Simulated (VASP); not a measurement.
# TaRu (P4/mmm) in VASP: a series of runs

The runs below take TaRu through single point, with r2SCAN.

Program: VASP 6.6.1. These are calculated values, not measurements. Logs are shortened: lines on timing, memory, paths and dates and some standing lists are left out, and cuts for length are marked.

**1. The cell of the first run**

The structure is tetragonal, space group P4/mmm (No. 123). The conventional cell has a = 3.330 Å, b = 3.330 Å, c = 3.187 Å, α = 90.00°, β = 90.00°, γ = 90.00°. Within 3.7 Å of Ta (site symmetry 4/mmm) lie 8 Ru at 2.84 Å and 6 Ta at 3.19 to 3.33 Å. Ru (site symmetry 4/mmm) has 8 Ta at 2.84 Å and 6 Ru at 3.19 to 3.33 Å within 3.7 Å.

**2. Single point, r2SCAN (strain +0.0450 x Voigt [1, 1, 0, 0, 0, 0])**

POSCAR reads:

```
TaRu
1.0
    3.3304150000      0.0000000000      0.0000000000
    0.0000000000      3.3304150000      0.0000000000
    0.0000000000      0.0000000000      3.1870000000
Ta Ru
1 1
Direct
    0.5000000000      0.5000000000      0.5000000000
    0.0000000000      0.0000000000      0.0000000000
```

INCAR.step1 reads:

```
SYSTEM = TaRu
ALGO = Normal
EDIFF = 1E-4
ENCUT = 520
GGA = PE
ISMEAR = 0
LASPH = .TRUE.
LCHARG = .FALSE.
LREAL = .FALSE.
LWAVE = .TRUE.
NBANDS = 20
NELM = 60
PREC = Accurate
SIGMA = 0.15
```

INCAR.step2 reads:

```
SYSTEM = TaRu
ALGO = Normal
EDIFF = 1E-6
ENCUT = 520
ISIF = 2
ISMEAR = 0
ISTART = 1
LASPH = .TRUE.
LCHARG = .TRUE.
LELF = .TRUE.
LMIXTAU = .TRUE.
LREAL = .FALSE.
LVHAR = .TRUE.
LWAVE = .FALSE.
METAGGA = R2SCAN
NBANDS = 20
NELM = 60
PREC = Accurate
SIGMA = 0.15
```

KPOINTS reads:

```
k-points
0
G
  16 16 16
  0 0 0
```

Potentials or basis: VASP PAW PBE potentials, release 64 (Ta_pv, Ru_pv).

The run is started by

```console
$ cat potpaw_PBE.64/Ta_pv/POTCAR potpaw_PBE.64/Ru_pv/POTCAR > POTCAR
$ cp INCAR.step1 INCAR
$ mpirun -np 1 vasp_std > vasp.out
$ cp INCAR.step2 INCAR
$ mpirun -np 1 vasp_std > vasp.out
```

OUTCAR:

```text
SYSTEM = TaRu
   EDIFF = 1E-6
   ENCUT = 520
   ISIF = 2
   ISMEAR = 0
   ISTART = 1
   LASPH = .TRUE.
   LREAL = .FALSE.
   METAGGA = R2SCAN
   NELM = 60
   PREC = Accurate

 ion  position               nearest neighbor table
   1  0.500  0.500  0.500-   2 2.84   2 2.84   2 2.84   2 2.84   2 2.84   2 2.84   2 2.84   2 2.84

   2  0.000  0.000  0.000-   1 2.84   1 2.84   1 2.84   1 2.84   1 2.84   1 2.84   1 2.84   1 2.84

  LATTYP: Found a simple tetragonal cell.
 ALAT       =     3.3304150000
 C/A-ratio  =     0.9569377990

  Lattice vectors:

 A1 = (   3.3304150000,   0.0000000000,   0.0000000000)
 A2 = (   0.0000000000,   3.3304150000,   0.0000000000)
 A3 = (   0.0000000000,   0.0000000000,   3.1870000000)

Analysis of symmetry for initial positions (statically):
=====================================================================
 Subroutine PRICEL returns:
 Original cell was already a primitive cell.

 Routine SETGRP: Setting up the symmetry group for a
 simple tetragonal supercell.

 Subroutine GETGRP returns: Found 16 space group operations
 (whereof 16 operations were pure point group operations)
 out of a pool of 16 trial point group operations.

The static configuration has the point symmetry D_4h.

Analysis of symmetry for dynamics (positions and initial velocities):
=====================================================================
 Subroutine PRICEL returns:
 Original cell was already a primitive cell.

 Routine SETGRP: Setting up the symmetry group for a
 simple tetragonal supercell.

 Subroutine GETGRP returns: Found 16 space group operations
 (whereof 16 operations were pure point group operations)
 out of a pool of 16 trial point group operations.

The dynamic configuration has the point symmetry D_4h.

 Subroutine INISYM returns: Found 16 space group operations
 (whereof 16 operations are pure point group operations),
 and found     1 'primitive' translations

----------------------------------------------------------------------------------------

                                     Primitive cell

  volume of cell :      35.3491

  direct lattice vectors                    reciprocal lattice vectors
     3.330415000  0.000000000  0.000000000     0.300262880  0.000000000  0.000000000
     0.000000000  3.330415000  0.000000000     0.000000000  0.300262880  0.000000000
     0.000000000  0.000000000  3.187000000     0.000000000  0.000000000  0.313774710

  length of vectors
     3.330415000  3.330415000  3.187000000     0.300262880  0.300262880  0.313774710

  position of ions in fractional coordinates (direct lattice)
     0.500000000  0.500000000  0.500000000
     0.000000000  0.000000000  0.000000000

  ion indices of the primitive-cell ions
   primitive index   ion index
                 1           1
                 2           2

----------------------------------------------------------------------------------------

 KPOINTS: k-points

Automatic generation of k-mesh.
 Grid dimensions read from file:
 generate k-points for:   16   16   16

 Generating k-lattice:

  Cartesian coordinates                     Fractional coordinates (reciprocal lattice)
     0.018766430  0.000000000  0.000000000     0.062500000  0.000000000  0.000000000
     0.000000000  0.018766430  0.000000000     0.000000000  0.062500000  0.000000000
     0.000000000  0.000000000  0.019610919     0.000000000  0.000000000  0.062500000

  Length of vectors
     0.018766430  0.018766430  0.019610919

  Shift w.r.t. Gamma in fractional coordinates (k-lattice)
     0.000000000  0.000000000  0.000000000

 Subroutine IBZKPT returns following result:
 ===========================================

 Found    405 irreducible k-points:

 Following reciprocal coordinates:
            Coordinates               Weight
  0.000000  0.000000  0.000000      1.000000
  0.062500  0.000000  0.000000      4.000000
  0.125000  0.000000  0.000000      4.000000
  0.187500  0.000000  0.000000      4.000000
  0.250000  0.000000  0.000000      4.000000
  0.312500  0.000000  0.000000      4.000000
[... 16 lines left out ...]
  0.437500  0.125000  0.000000      8.000000
  0.500000  0.125000  0.000000      4.000000
 [... further k-points ...]
   k-points           NKPTS =    405   k-points in BZ     NKDIM =    405   number of bands    NBANDS=     20
   number of dos      NEDOS =    301   number of ions     NIONS =      2
   total plane-waves  NPLWV =  18816
   dimension x,y,z NGX =    28 NGY =   28 NGZ =   24
   dimension x,y,z NGXF=    56 NGYF=   56 NGZF=   48
   ions per type =               1   1
   NGX,Y,Z   is equivalent  to a cutoff of  13.98, 13.98, 12.52 a.u.
   NGXF,Y,Z  is equivalent  to a cutoff of  27.95, 27.95, 25.04 a.u.
 SYSTEM =  TaRu
   PREC   = accura    normal or accurate (medium, high low for compatibility)
   ISTART =      1    job   : 0-new  1-cont  2-samecut
   ICHARG =      0    charge: 1-file 2-atom 10-const
   ISPIN  =      1    spin polarized calculation?
   LNONCOLLINEAR =      F non collinear calculations
   LSORBIT =      F    spin-orbit coupling
   LASPH  =      T    aspherical Exc in radial PAW
   ENCUT  =  520.0 eV  38.22 Ry    6.18 a.u.   6.19  6.19  5.93*2*pi/ulx,y,z
   NELM   =     60;   NELMIN=  2; NELMDL=  0     # of ELM steps
   EDIFF  = 0.1E-05   stopping-criterion for ELM
   LREAL  =      F    real-space projection
   EDIFFG = 0.1E-04   stopping-criterion for IOM
   NSW    =      0    number of steps for IOM
   IBRION =     -1    ionic relax: 0-MD 1-quasi-New 2-CG
   NFREE  =      0    steps in history (QN), initial steepest desc. (CG)
   ISIF   =      2    stress and relaxation
   ISYM   =      2    0-nonsym 1-usesym 2-fastsym
   POTIM  = 0.5000    time-step for ionic-motion
   TEBEG  =    0.0;   TEEND  =   0.0 temperature during run
   PSTRESS=    0.0 pullay stress
   NELECT =      25.0000    total number of electrons
   NUPDOWN=      -1.0000    fix difference up-down
   EMIN   =  10.00;   EMAX   =-10.00  energy-range for DOS
   EFERMI =   0.00;   METHOD = LEGACY
   ISMEAR =     0;   SIGMA  =   0.15  broadening in eV -4-tet -1-fermi 0-gaus
   EFERMI_NEDOS =   21; number of points for ismear=-14 and -15
   IALGO  =     38    algorithm
   IMIX   =      4    mixing-type and parameters
     AMIX     =   0.40;   BMIX     =  1.00
     AMIX_MAG =   1.60;   BMIX_MAG =  1.00
  volume/ion in A,a.u.               =      17.67       119.27
  Fermi-wavevector in a.u.,A,eV,Ry     =   1.458574  2.756306 28.945567  2.127439
  Thomas-Fermi vector in A             =   2.575243
   LORBIT       =      0    0 simple, 1 ext, 2 COOP (PROOUT), +10 PAW based schemes
   METAGGA = R2SCAN    functional components
   LHFCALC =     F    Hartree Fock is set to
   AEXX    =    0.0000 exact exchange contribution
   IVDW    =     0    specifies the selected vdW correction
   LEPSILON=     F    determine dielectric tensor
   LRPA    =     F    only Hartree local field effects (RPA)
 non-spin polarized calculation
 Gauss-broadening in eV      SIGMA  =   0.15
  energy-cutoff  :      520.00
  volume of cell :       35.35
 maximum number of plane-waves:       968
 NGX is ok and might be reduce to    28
   NGX = 13   NGY = 13   NGZ = 11

 number of electron      24.9999995 magnetization

 Free energy of the ion-electron system (eV)
  ---------------------------------------------------
  ext. energy  EPLUGINS =         0.00000000
  ---------------------------------------------------
  free energy    TOTEN  =       -74.34538258 eV

  energy without entropy =      -74.31135480  energy(sigma->0) =      -74.32836869

 E-fermi :   8.1154     XC(G=0): -13.7922

 val. band max:        8.1148216269   @ k =   0.1250   0.0000   0.4375
 cond. band min:       8.1185346681   @ k =   0.5000   0.1875   0.2500
 fundamental gap:      0.0037130411
 Fermi energy:         8.1153708854

 k-point     1 :       0.0000    0.0000    0.0000
  band No.  band energies     occupation
      1     -36.2978      2.00000
      2     -36.2978      2.00000
      3     -36.2840      2.00000
      4     -28.4503      2.00000
      5     -28.4503      2.00000
      6     -28.3980      2.00000
[... 12 lines left out ...]
     19      15.3894      0.00000
     20      16.6282      0.00000

 k-point     2 :       0.0625    0.0000    0.0000
  band No.  band energies     occupation
      1     -36.3001      2.00000
      2     -36.2974      2.00000
      3     -36.2836      2.00000
      4     -28.4583      2.00000
      5     -28.4504      2.00000
      6     -28.3979      2.00000
[... 12 lines left out ...]
     19      15.7634      0.00000
     20      16.7546      0.00000

 k-point     3 :       0.1250    0.0000    0.0000
  band No.  band energies     occupation
      1     -36.3067      2.00000
      2     -36.2961      2.00000
      3     -36.2825      2.00000
      4     -28.4812      2.00000
      5     -28.4505      2.00000
      6     -28.3977      2.00000
[... 12 lines left out ...]
     19      16.6149      0.00000
     20      16.6595      0.00000

 k-point     4 :       0.1875    0.0000    0.0000
  band No.  band energies     occupation
      1     -36.3165      2.00000
      2     -36.2941      2.00000
      3     -36.2808      2.00000
      4     -28.5152      2.00000
      5     -28.4507      2.00000
      6     -28.3974      2.00000
[... 12 lines left out ...]
     19      16.6110      0.00000
     20      17.8051      0.00000

 k-point     5 :       0.2500    0.0000    0.0000
  band No.  band energies     occupation
      1     -36.3280      2.00000
      2     -36.2918      2.00000
      3     -36.2788      2.00000
      4     -28.5551      2.00000
      5     -28.4510      2.00000
      6     -28.3970      2.00000
[... 12 lines left out ...]
     19      16.6110      0.00000
     20      17.8399      0.00000
[... 353 lines left out ...]
      6     -28.3948      2.00000
[... 12 lines left out ...]
     19      16.6109      0.00000
     20      17.8343      0.00000

 k-point    22 :       0.3750    0.1250    0.0000
  band No.  band energies     occupation
      1     -36.3501      2.00000
      2     -36.2988      2.00000
      3     -36.2741      2.00000
      4     -28.6217      2.00000
      5     -28.4752      2.00000
      6     -28.3941      2.00000
[... 12 lines left out ...]
     19      16.6109      0.00000
     20      17.8370      0.00000

 k-point    23 :       0.4375    0.1250    0.0000
  band No.  band energies     occupation
      1     -36.3568      2.00000
      2     -36.2979      2.00000
      3     -36.2731      2.00000
      4     -28.6428      2.00000
      5     -28.4747      2.00000
      6     -28.3937      2.00000
[... 12 lines left out ...]
     19      16.6110      0.00000
     20      17.8376      0.00000

 k-point    24 :       0.5000    0.1250    0.0000
  band No.  band energies     occupation
      1     -36.3592      2.00000
      2     -36.2976      2.00000
      3     -36.2727      2.00000
      4     -28.6502      2.00000
      5     -28.4745      2.00000
      6     -28.3935      2.00000
[... 12 lines left out ...]
     19      16.6109      0.00000
     20      17.8377      0.00000

 [... further k-points ...]

------------------------ aborting loop because EDIFF is reached ----------------------------------------

  FORCE on cell =-STRESS in cart. coord.  units (eV):
  Direction    XX          YY          ZZ          XY          YZ          ZX
  --------------------------------------------------------------------------------------
  -------------------------------------------------------------------------------------
  Total       -5.1199083     -5.1199083     -5.5813985      0.0000000      0.0000000      0.0000000
  in kB     -232.0566383   -232.0566383   -252.9733926      0.0000000      0.0000000      0.0000000
  external PRESSURE =    -239.0288898 kB  Pullay stress =       0.0000000 kB

 VOLUME and BASIS-vectors are now :
 -----------------------------------------------------------------------------
  energy-cutoff  :      520.00
  volume of cell :       35.35
      direct lattice vectors                 reciprocal lattice vectors
     3.330415000  0.000000000  0.000000000     0.300262880  0.000000000  0.000000000
     0.000000000  3.330415000  0.000000000     0.000000000  0.300262880  0.000000000
     0.000000000  0.000000000  3.187000000     0.000000000  0.000000000  0.313774710

 POSITION                                       TOTAL-FORCE (eV/Angst)
 -----------------------------------------------------------------------------------
      1.66521      1.66521      1.59350         0.000000      0.000000      0.000000
      0.00000      0.00000      0.00000         0.000000      0.000000      0.000000
 -----------------------------------------------------------------------------------
    total drift:                                0.000000      0.000000      0.000000

  FREE ENERGIE OF THE ION-ELECTRON SYSTEM (eV)
  ---------------------------------------------------
  free  energy   TOTEN  =       -74.3453825840 eV

  energy  without entropy=      -74.3113548046  energy(sigma->0) =      -74.32836869
```

Wall time 12 min (1 thread of Oxide Virtual Turin-like, shared host); peak memory 0.36 GiB.

What came out:

```
Free energy            : -74.3454 eV
Pressure               : -23.9 GPa
Band gap on the k mesh : zero (an odd number of electrons rules out a gap without spin polarisation)
```

Levels at points of the mesh, in eV from the Fermi level:
```csv
k point,band 9,band 10,band 11,band 12,band 13,band 14,band 15,band 16
"(0.00, 0.00, 0.00)",-5.31,-2.45,-2.08,-2.08,0.71,1.30,3.67,3.67
"(0.50, 0.00, 0.00)",-3.46,-2.34,-2.10,-2.09,-1.29,-0.09,0.44,0.47
"(0.50, 0.50, 0.00)",-3.44,-3.44,-0.40,-0.21,-0.02,-0.02,1.06,3.58
"(0.00, 0.00, 0.50)",-3.33,-2.42,-2.42,-1.84,-1.44,-0.18,-0.18,1.13
"(0.50, 0.00, 0.50)",-3.91,-3.88,-0.31,0.29,0.31,0.40,1.71,3.77
"(0.50, 0.50, 0.50)",-3.57,-2.84,-2.84,-2.62,-0.31,-0.09,3.78,4.05
```

Caveat: the cell differs from its parent crystal (strain +0.0450 x Voigt [1, 1, 0, 0, 0, 0]); the cell stands under tension; the PAW data sets were made with another functional, which shifts forces and pressure a little; spin-orbit coupling is left out, which moves the levels of the heavy elements.

(Part 1 of 2 ends here.)
